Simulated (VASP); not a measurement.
# Ta4P5 in VASP: reference runs

How does Ta4P5 come out in PBE? The cell is run as given.

Everything below comes from runs of VASP 6.6.1. Logs are shortened: lines on timing, memory, paths and dates and some standing lists are left out, and cuts for length are marked.

### 1 The cell of the first run

The cell holds a slab with vacuum, 9 atoms: a = 3.320 Å, b = 3.320 Å, c = 28.248 Å, α = 90.00°, β = 90.00°, γ = 120.00°.

### 2 Single point, PBE (the (0 0 1) slab of TaP, cut from the database cell, not relaxed)

Contents of INCAR:

```
SYSTEM = Ta4P5
PREC = Accurate
ENCUT = 520
EDIFF = 1E-7
ISMEAR = -1
SIGMA = 0.05
LREAL = .FALSE.
LASPH = .TRUE.
NELM = 60
ALGO = Normal
ISIF = 2
LWAVE = .FALSE.
LCHARG = .TRUE.
LDIPOL = .TRUE.
IDIPOL = 3
DIPOL = 0.5 0.5 0.500
GGA = PE
LELF = .TRUE.
LVHAR = .TRUE.
LVACPOTAV = .TRUE.
NBANDS = 44
```

Contents of KPOINTS:

```
regular mesh
0
G
  9 9 1
  0 0 0
```

Contents of POSCAR:

```
Ta4P5
1.0
    3.3203021954      0.0000000000      0.0000000000
   -1.6601510977      2.8754660495      0.0000000000
    0.0000000000      0.0000000000     28.2480438000
P Ta
5 4
Direct
    0.0000000000      0.0000000000      0.2655051108
    0.0000000000      0.0000000000      0.3827525554
    0.0000000000      0.0000000000      0.5000000000
    0.0000000000      0.0000000000      0.6172474446
    0.0000000000      0.0000000000      0.7344948892
    0.6666666700      0.3333333400      0.3241288331
    0.6666666700      0.3333333400      0.4413762777
    0.6666666700      0.3333333400      0.5586237223
    0.6666666700      0.3333333400      0.6758711669
```

Potentials or basis: VASP PAW PBE potentials, release 64 (P, Ta_pv).

Launch:

```console
cat potpaw_PBE.64/P/POTCAR potpaw_PBE.64/Ta_pv/POTCAR > POTCAR
mpirun -np 1 vasp_std > vasp.out
```

OUTCAR:

```text
SYSTEM = Ta4P5
   PREC = Accurate
   ENCUT = 520
   EDIFF = 1E-7
   ISMEAR = -1
   LREAL = .FALSE.
   LASPH = .TRUE.
   NELM = 60
   ISIF = 2
   GGA = PE

 ion  position               nearest neighbor table
   1  0.000  0.000  0.266-   6 2.53   6 2.53   6 2.53
   2  0.000  0.000  0.383-   7 2.53   6 2.53   7 2.53   7 2.53   6 2.53   6 2.53
   3  0.000  0.000  0.500-   7 2.53   8 2.53   7 2.53   8 2.53   7 2.53   8 2.53
   4  0.000  0.000  0.617-   8 2.53   9 2.53   8 2.53   8 2.53   9 2.53   9 2.53
   5  0.000  0.000  0.734-   9 2.53   9 2.53   9 2.53
   6  0.667  0.333  0.324-   1 2.53   2 2.53   1 2.53   1 2.53   2 2.53   2 2.53   7 3.31
   7  0.667  0.333  0.441-   2 2.53   3 2.53   2 2.53   3 2.53   2 2.53   3 2.53   8 3.31   6 3.31

   8  0.667  0.333  0.559-   3 2.53   4 2.53   3 2.53   4 2.53   3 2.53   4 2.53   7 3.31   9 3.31

   9  0.667  0.333  0.676-   5 2.53   4 2.53   5 2.53   5 2.53   4 2.53   4 2.53   8 3.31

  LATTYP: Found a hexagonal cell.
 ALAT       =     3.3203021954
 C/A-ratio  =     8.5076725363

  Lattice vectors:

 A1 = (   3.3203021954,   0.0000000000,   0.0000000000)
 A2 = (  -1.6601510977,   2.8754660495,   0.0000000000)
 A3 = (   0.0000000000,   0.0000000000,  28.2480438000)

Analysis of symmetry for initial positions (statically):
=====================================================================
 Subroutine PRICEL returns:
 Original cell was already a primitive cell.

 Routine SETGRP: Setting up the symmetry group for a
 hexagonal supercell.

 Subroutine GETGRP returns: Found 12 space group operations
 (whereof 12 operations were pure point group operations)
 out of a pool of 24 trial point group operations.

The static configuration has the point symmetry D_3h.

Analysis of symmetry for dynamics (positions and initial velocities):
=====================================================================
 Subroutine PRICEL returns:
 Original cell was already a primitive cell.

 Routine SETGRP: Setting up the symmetry group for a
 hexagonal supercell.

 Subroutine GETGRP returns: Found 12 space group operations
 (whereof 12 operations were pure point group operations)
 out of a pool of 24 trial point group operations.

The dynamic configuration has the point symmetry D_3h.

 Subroutine INISYM returns: Found 12 space group operations
 (whereof 12 operations are pure point group operations),
 and found     1 'primitive' translations

[... 103 lines left out ...]
   POTIM  = 0.5000    time-step for ionic-motion
   TEBEG  =    0.0;   TEEND  =   0.0 temperature during run
   PSTRESS=    0.0 pullay stress
   NELECT =      69.0000    total number of electrons
   NUPDOWN=      -1.0000    fix difference up-down
   EMIN   =  10.00;   EMAX   =-10.00  energy-range for DOS
   EFERMI =   0.00;   METHOD = LEGACY
   ISMEAR =    -1;   SIGMA  =   0.05  broadening in eV -4-tet -1-fermi 0-gaus
   EFERMI_NEDOS =   21; number of points for ismear=-14 and -15
   IALGO  =     38    algorithm
   IMIX   =      4    mixing-type and parameters
     AMIX     =   0.40;   BMIX     =  1.00
     AMIX_MAG =   1.60;   BMIX_MAG =  1.00
  volume/ion in A,a.u.               =      29.97       202.22
  Fermi-wavevector in a.u.,A,eV,Ry     =   1.039281  1.963957 14.695729  1.080106
  Thomas-Fermi vector in A             =   2.173804
   LORBIT       =      0    0 simple, 1 ext, 2 COOP (PROOUT), +10 PAW based schemes
   GGA     = PE    functional components
   LHFCALC =     F    Hartree Fock is set to
   AEXX    =    0.0000 exact exchange contribution
   IVDW    =     0    specifies the selected vdW correction
   LEPSILON=     F    determine dielectric tensor
   LRPA    =     F    only Hartree local field effects (RPA)
 non-spin polarized calculation
  energy-cutoff  :      520.00
  volume of cell :      269.70
 maximum number of plane-waves:      7302
 NGX is ok and might be reduce to    28
   NGX = 13   NGY = 13   NGZ =105

 number of electron      69.0000005 magnetization

 dipolmoment           0.000000      0.000000     -0.000000 electrons x Angstroem

 Free energy of the ion-electron system (eV)
  ---------------------------------------------------
  ext. energy  EPLUGINS =         0.00000000
  ---------------------------------------------------
  free energy    TOTEN  =       -79.32573944 eV

  energy without entropy =      -79.26997174  energy(sigma->0) =      -79.29785559

 E-fermi :   1.3288     XC(G=0):  -6.9698

 val. band max:        1.2745833094   @ k =   0.3333   0.1111   0.0000
 cond. band min:       1.3379278305   @ k =   0.4444   0.0000   0.0000
 fundamental gap:      0.0633445211
 Fermi energy:         1.3288027681

 k-point     1 :       0.0000    0.0000    0.0000
  band No.  band energies     occupation
      1     -33.1562      2.00000
      2     -33.0426      2.00000
      3     -32.8638      2.00000
      4     -32.8536      2.00000
      5     -32.8479      2.00000
      6     -32.8479      2.00000
[... 553 lines left out ...]
     43       4.5291      0.00000
     44       5.2950      0.00000

------------------------ aborting loop because EDIFF is reached ----------------------------------------

  FORCE on cell =-STRESS in cart. coord.  units (eV):
  Direction    XX          YY          ZZ          XY          YZ          ZX
  --------------------------------------------------------------------------------------
  -------------------------------------------------------------------------------------
  Total        0.8673457      0.8673457      1.2512144      0.0000000      0.0000000     -0.0000000
  in kB        5.1526254      5.1526254      7.4330678      0.0000000      0.0000000     -0.0000000
  external PRESSURE =       5.9127729 kB  Pullay stress =       0.0000000 kB

 VOLUME and BASIS-vectors are now :
 -----------------------------------------------------------------------------
  energy-cutoff  :      520.00
  volume of cell :      269.70
      direct lattice vectors                 reciprocal lattice vectors
     3.320302195  0.000000000  0.000000000     0.301177405  0.173884856  0.000000000
    -1.660151098  2.875466049  0.000000000     0.000000000  0.347769712  0.000000000
     0.000000000  0.000000000 28.248043800     0.000000000  0.000000000  0.035400681

 POSITION                                       TOTAL-FORCE (eV/Angst)
 -----------------------------------------------------------------------------------
      0.00000      0.00000      7.50000        -0.000000      0.000000      1.230757
      0.00000      0.00000     10.81201        -0.000000      0.000000      0.562238
      0.00000      0.00000     14.12402        -0.000000     -0.000000      0.000000
      0.00000      0.00000     17.43603        -0.000000     -0.000000     -0.562238
      0.00000      0.00000     20.74804        -0.000000      0.000000     -1.230757
      1.66015      0.95849      9.15601         0.000000     -0.000000     -2.163152
      1.66015      0.95849     12.46802        -0.000000      0.000000      0.050335
      1.66015      0.95849     15.78003         0.000000      0.000000     -0.050335
      1.66015      0.95849     19.09204         0.000000     -0.000000      2.163152
 -----------------------------------------------------------------------------------
    total drift:                                0.000000     -0.000023     -0.000000

  FREE ENERGIE OF THE ION-ELECTRON SYSTEM (eV)
  ---------------------------------------------------
  free  energy   TOTEN  =       -79.3257394416 eV

  energy  without entropy=      -79.2699717381  energy(sigma->0) =      -79.29785559

 vacuum level on the upper side and lower side of the slab         6.853         6.853
```

OSZICAR:

```text
N       E                     dE             d eps       ncg     rms          rms(c)
DAV:   1     0.521355377399E+03    0.52136E+03   -0.35481E+04  1280   0.138E+03
DAV:   2    -0.530103513964E+02   -0.57437E+03   -0.56250E+03  1280   0.342E+02
DAV:   3    -0.827886713774E+02   -0.29778E+02   -0.29020E+02  1320   0.701E+01
[... 21 lines left out ...]
DAV:  25    -0.793257193186E+02   -0.85887E-05   -0.19009E-06  1172   0.450E-03    0.118E-02
DAV:  26    -0.793257236600E+02   -0.43414E-05   -0.64203E-07  1168   0.229E-03    0.726E-03
DAV:  27    -0.793257272571E+02   -0.35971E-05   -0.10751E-07   764   0.106E-03    0.896E-03
DAV:  28    -0.793257381514E+02   -0.10894E-04   -0.14093E-06  1092   0.273E-03    0.260E-03
DAV:  29    -0.793257394257E+02   -0.12743E-05   -0.16542E-07   992   0.123E-03    0.974E-04
DAV:  30    -0.793257394416E+02   -0.15904E-07   -0.19676E-08   644   0.507E-04
   1 F= -.79325739E+02 E0= -.79297856E+02  d E =-.557677E-01
```

stdout:

```text
POSCAR found type information on POSCAR P Ta
 POSCAR found :  2 types and       9 ions
 scaLAPACK will be used
 LDA part: xc-table for (Slater+PW92), standard interpolation
 POSCAR, INCAR and KPOINTS ok, starting setup
 FFT: planning ... GRIDC
 FFT: planning ... GRID_SOFT
 FFT: planning ... GRID
 WAVECAR not read
 entering main loop
 -----------------------------------------------------------------------------
|                                                                             |
|           W    W    AA    RRRRR   N    N  II  N    N   GGGG   !!!           |
|           W    W   A  A   R    R  NN   N  II  NN   N  G    G  !!!           |
|           W    W  A    A  R    R  N N  N  II  N N  N  G       !!!           |
|           W WW W  AAAAAA  RRRRR   N  N N  II  N  N N  G  GGG   !            |
|           WW  WW  A    A  R   R   N   NN  II  N   NN  G    G                |
|           W    W  A    A  R    R  N    N  II  N    N   GGGG   !!!           |
|                                                                             |
|     Did not find any points to average over, which means that no vacuum     |
|     field-free region was found. Please increase the size of  your cell     |
|     in the dimension of the dipole correction to obtain accurate            |
|     workfunction values.                                                    |
|                                                                             |
 -----------------------------------------------------------------------------
```

Wall time 4.6 min (1 thread of Intel Xeon Platinum 8488C (Sapphire Rapids), shared host); peak memory 0.43 GiB.

Results:

- Free energy: -79.3257 eV
- Largest force: 2.163 eV/Å
- Band gap on the k mesh: none (metal or under the smearing width)
- Work function of the upper face: 5.52 eV
- Work function of the lower face: 5.52 eV

Forces on the atoms (eV/Å):
```
P    0.000  0.000  1.231
P    0.000  0.000  0.562
P    0.000  0.000  0.000
P    0.000  0.000 -0.562
P    0.000  0.000 -1.231
Ta   0.000  0.000 -2.163
Ta   0.000  0.000  0.050
Ta   0.000  0.000 -0.050
Ta   0.000  0.000  2.163
```

Levels at points of the mesh, in eV from the Fermi level:
| k point | band 30 | band 31 | band 32 | band 33 | band 34 | band 35 | band 36 | band 37 | band 38 | band 39 |
| --- | --- | --- | --- | --- | --- | --- | --- | --- | --- | --- |
| (0.00, 0.00, 0.00) | -0.58 | -0.58 | -0.51 | -0.33 | 0.11 | 0.11 | 0.38 | 0.91 | 0.91 | 1.50 |
